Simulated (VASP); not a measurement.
# LiRh (P-6m2) in VASP: single point with r2SCAN

Aim: the single point of LiRh with r2SCAN.

Everything below comes from runs of VASP 6.6.1. Logs are shortened: lines on timing, memory, paths and dates and some standing lists are left out, and cuts for length are marked.

### Step 1. The cell of the first run

The structure is hexagonal, space group P-6m2 (No. 187). The conventional cell has a = 2.641 Å, b = 2.641 Å, c = 4.327 Å, α = 90.00°, β = 90.00°, γ = 120.00°. Within 3.5 Å of Li (site symmetry -6m2) lie 6 Li at 2.64 Å and 6 Rh at 2.65 Å. Within 3.5 Å of Rh (site symmetry -6m2) lie 6 Rh at 2.64 Å and 6 Li at 2.65 Å.

### Step 2. Single point, r2SCAN

File POSCAR:

```
LiRh
1.0
    2.6411006874      0.0000000000      0.0000000000
   -1.3205503437      2.2872602892      0.0000000000
    0.0000000000      0.0000000000      4.3268142645
Li Rh
1 1
Direct
    0.0000000000      0.0000000000      0.5000000000
    0.6666666667      0.3333333333      0.0000000000
```

File INCAR.step1:

```
SYSTEM = LiRh
  PREC = Accurate
  ENCUT = 520
  ISMEAR = 0
  SIGMA = 0.1
  LREAL = .FALSE.
  LASPH = .TRUE.
  NELM = 80
  NBANDS = 16
  GGA = PE
  ALGO = Normal
  EDIFF = 1E-4
  LWAVE = .TRUE.
  LCHARG = .FALSE.
```

File INCAR.step2:

```
SYSTEM = LiRh
  PREC = Accurate
  ENCUT = 520
  EDIFF = 1E-6
  ISMEAR = 0
  SIGMA = 0.1
  LREAL = .FALSE.
  LASPH = .TRUE.
  NELM = 80
  ALGO = Normal
  ISIF = 2
  LWAVE = .FALSE.
  LCHARG = .FALSE.
  METAGGA = R2SCAN
  LMIXTAU = .TRUE.
  NBANDS = 16
  ISTART = 1
```

File KPOINTS:

```
regular mesh
0
G
  15 15 8
  0 0 0
```

Potentials or basis: VASP PAW PBE potentials, release 64 (Li_sv, Rh_pv).

Run with:

```sh
$ cat potpaw_PBE.64/Li_sv/POTCAR potpaw_PBE.64/Rh_pv/POTCAR > POTCAR
$ cp INCAR.step1 INCAR
$ mpirun -np 1 vasp_std > vasp.out
$ cp INCAR.step2 INCAR
$ mpirun -np 1 vasp_std > vasp.out
```

OUTCAR:

```text
SYSTEM = LiRh
   PREC = Accurate
   ENCUT = 520
   EDIFF = 1E-6
   ISMEAR = 0
   LREAL = .FALSE.
   LASPH = .TRUE.
   NELM = 80
   ISIF = 2
   METAGGA = R2SCAN
   ISTART = 1

 ion  position               nearest neighbor table
   1  0.000  0.000  0.500-   2 2.65   2 2.65   2 2.65   2 2.65   2 2.65   2 2.65
   2  0.667  0.333  0.000-   1 2.65   1 2.65   1 2.65   1 2.65   1 2.65   1 2.65

  LATTYP: Found a hexagonal cell.
 ALAT       =     2.6411006874
 C/A-ratio  =     1.6382617615

  Lattice vectors:

 A1 = (   2.6411006874,   0.0000000000,   0.0000000000)
 A2 = (  -1.3205503437,   2.2872602892,   0.0000000000)
 A3 = (   0.0000000000,   0.0000000000,   4.3268142645)

Analysis of symmetry for initial positions (statically):
=====================================================================
 Subroutine PRICEL returns:
 Original cell was already a primitive cell.

 Routine SETGRP: Setting up the symmetry group for a
 hexagonal supercell.

 Subroutine GETGRP returns: Found 12 space group operations
 (whereof 12 operations were pure point group operations)
 out of a pool of 24 trial point group operations.

The static configuration has the point symmetry D_3h.

Analysis of symmetry for dynamics (positions and initial velocities):
=====================================================================
 Subroutine PRICEL returns:
 Original cell was already a primitive cell.

 Routine SETGRP: Setting up the symmetry group for a
 hexagonal supercell.

 Subroutine GETGRP returns: Found 12 space group operations
 (whereof 12 operations were pure point group operations)
 out of a pool of 24 trial point group operations.

The dynamic configuration has the point symmetry D_3h.

 Subroutine INISYM returns: Found 12 space group operations
 (whereof 12 operations are pure point group operations),
 and found     1 'primitive' translations

----------------------------------------------------------------------------------------

                                     Primitive cell

  volume of cell :      26.1378

  direct lattice vectors                    reciprocal lattice vectors
     2.641100687  0.000000000  0.000000000     0.378630018  0.218602143  0.000000000
    -1.320550344  2.287260289  0.000000000     0.000000000  0.437204285  0.000000000
     0.000000000  0.000000000  4.326814265     0.000000000  0.000000000  0.231116923

  length of vectors
     2.641100687  2.641100687  4.326814265     0.437204285  0.437204285  0.231116923

[... 79 lines left out ...]
   NELM   =     80;   NELMIN=  2; NELMDL=  0     # of ELM steps
   EDIFF  = 0.1E-05   stopping-criterion for ELM
   LREAL  =      F    real-space projection
   EDIFFG = 0.1E-04   stopping-criterion for IOM
   NSW    =      0    number of steps for IOM
   IBRION =     -1    ionic relax: 0-MD 1-quasi-New 2-CG
   NFREE  =      0    steps in history (QN), initial steepest desc. (CG)
   ISIF   =      2    stress and relaxation
   ISYM   =      2    0-nonsym 1-usesym 2-fastsym
   POTIM  = 0.5000    time-step for ionic-motion
   TEBEG  =    0.0;   TEEND  =   0.0 temperature during run
   PSTRESS=    0.0 pullay stress
   NELECT =      18.0000    total number of electrons
   NUPDOWN=      -1.0000    fix difference up-down
   EMIN   =  10.00;   EMAX   =-10.00  energy-range for DOS
   EFERMI =   0.00;   METHOD = LEGACY
   ISMEAR =     0;   SIGMA  =   0.10  broadening in eV -4-tet -1-fermi 0-gaus
   EFERMI_NEDOS =   21; number of points for ismear=-14 and -15
   IALGO  =     38    algorithm
   IMIX   =      4    mixing-type and parameters
     AMIX     =   0.40;   BMIX     =  1.00
     AMIX_MAG =   1.60;   BMIX_MAG =  1.00
  volume/ion in A,a.u.               =      13.07        88.19
  Fermi-wavevector in a.u.,A,eV,Ry     =   1.445693  2.731964 28.436559  2.090028
  Thomas-Fermi vector in A             =   2.563846
   LORBIT       =      0    0 simple, 1 ext, 2 COOP (PROOUT), +10 PAW based schemes
   METAGGA = R2SCAN    functional components
   LHFCALC =     F    Hartree Fock is set to
   AEXX    =    0.0000 exact exchange contribution
   IVDW    =     0    specifies the selected vdW correction
   LEPSILON=     F    determine dielectric tensor
   LRPA    =     F    only Hartree local field effects (RPA)
 non-spin polarized calculation
 Gauss-broadening in eV      SIGMA  =   0.10
  energy-cutoff  :      520.00
  volume of cell :       26.14
 maximum number of plane-waves:       744
 NGX is ok and might be reduce to    20
   NGX =  9   NGY =  9   NGZ = 17

 number of electron      18.0000010 magnetization

 Free energy of the ion-electron system (eV)
  ---------------------------------------------------
  ext. energy  EPLUGINS =         0.00000000
  ---------------------------------------------------
  free energy    TOTEN  =       -26.91535055 eV

  energy without entropy =      -26.91039268  energy(sigma->0) =      -26.91287162

 E-fermi :   6.6381     XC(G=0): -12.1596

 val. band max:        6.6300483220   @ k =   0.2000  -0.0000   0.3750
 cond. band min:       6.6410871030   @ k =   0.1333   0.0667   0.5000
 fundamental gap:      0.0110387810
 Fermi energy:         6.6380843882

 k-point     1 :       0.0000    0.0000    0.0000
  band No.  band energies     occupation
      1     -40.4933      2.00000
      2     -40.4326      2.00000
      3     -40.4326      2.00000
      4     -40.3609      2.00000
      5       0.4517      2.00000
      6       2.8385      2.00000
[... 433 lines left out ...]
      3     -40.3781      2.00000
      4     -40.2895      2.00000
      5       2.7462      2.00000
      6       3.3232      2.00000
[... 8 lines left out ...]
     15      20.1363      0.00000
     16      22.8405      0.00000

 [... further k-points ...]

------------------------ aborting loop because EDIFF is reached ----------------------------------------

  FORCE on cell =-STRESS in cart. coord.  units (eV):
  Direction    XX          YY          ZZ          XY          YZ          ZX
  --------------------------------------------------------------------------------------
  -------------------------------------------------------------------------------------
  Total        0.0604967      0.0604967      0.0186571      0.0000000     -0.0000000      0.0000000
  in kB        3.7082891      3.7082891      1.1436297      0.0000000     -0.0000000      0.0000000
  external PRESSURE =       2.8534026 kB  Pullay stress =       0.0000000 kB

 VOLUME and BASIS-vectors are now :
 -----------------------------------------------------------------------------
  energy-cutoff  :      520.00
  volume of cell :       26.14
      direct lattice vectors                 reciprocal lattice vectors
     2.641100687  0.000000000  0.000000000     0.378630018  0.218602143  0.000000000
    -1.320550344  2.287260289  0.000000000     0.000000000  0.437204285  0.000000000
     0.000000000  0.000000000  4.326814265     0.000000000  0.000000000  0.231116923

 POSITION                                       TOTAL-FORCE (eV/Angst)
 -----------------------------------------------------------------------------------
      0.00000      0.00000      2.16341         0.000000      0.000000      0.000000
      1.32055      0.76242      0.00000        -0.000000     -0.000000      0.000000
 -----------------------------------------------------------------------------------
    total drift:                                0.000000     -0.000000      0.000000

  FREE ENERGIE OF THE ION-ELECTRON SYSTEM (eV)
  ---------------------------------------------------
  free  energy   TOTEN  =       -26.9153505550 eV

  energy  without entropy=      -26.9103926816  energy(sigma->0) =      -26.91287162
```

OUTCAR.step1:

```text
SYSTEM = LiRh
   PREC = Accurate
   ENCUT = 520
   ISMEAR = 0
   LREAL = .FALSE.
   LASPH = .TRUE.
[... 679 lines left out ...]
      0.00000      0.00000      2.16341         0.000000      0.000000      0.000000
      1.32055      0.76242      0.00000        -0.000000      0.000000      0.000000
 -----------------------------------------------------------------------------------
    total drift:                                0.000000     -0.000000      0.000000

  FREE ENERGIE OF THE ION-ELECTRON SYSTEM (eV)
  ---------------------------------------------------
  free  energy   TOTEN  =        -9.5483937758 eV

  energy  without entropy=       -9.5432563619  energy(sigma->0) =       -9.54582507
```

Run time: 97 s. Hardware: 1 thread of Intel Xeon 6975P-C (Granite Rapids), shared host; peak memory 0.18 GiB.

What came out:

```
Free energy            : -26.9154 eV
Band gap on the k mesh : zero (band 9 reaches 8.24 eV, above the bottom of band 10 at 6.41 eV)
```

Caveat: the cutoff is under 1.25 times the usual one of these potentials, so pressure, stress and relaxed cells hold a basis-set (Pulay) error; the PAW data sets were made with another functional, which shifts forces and pressure a little.
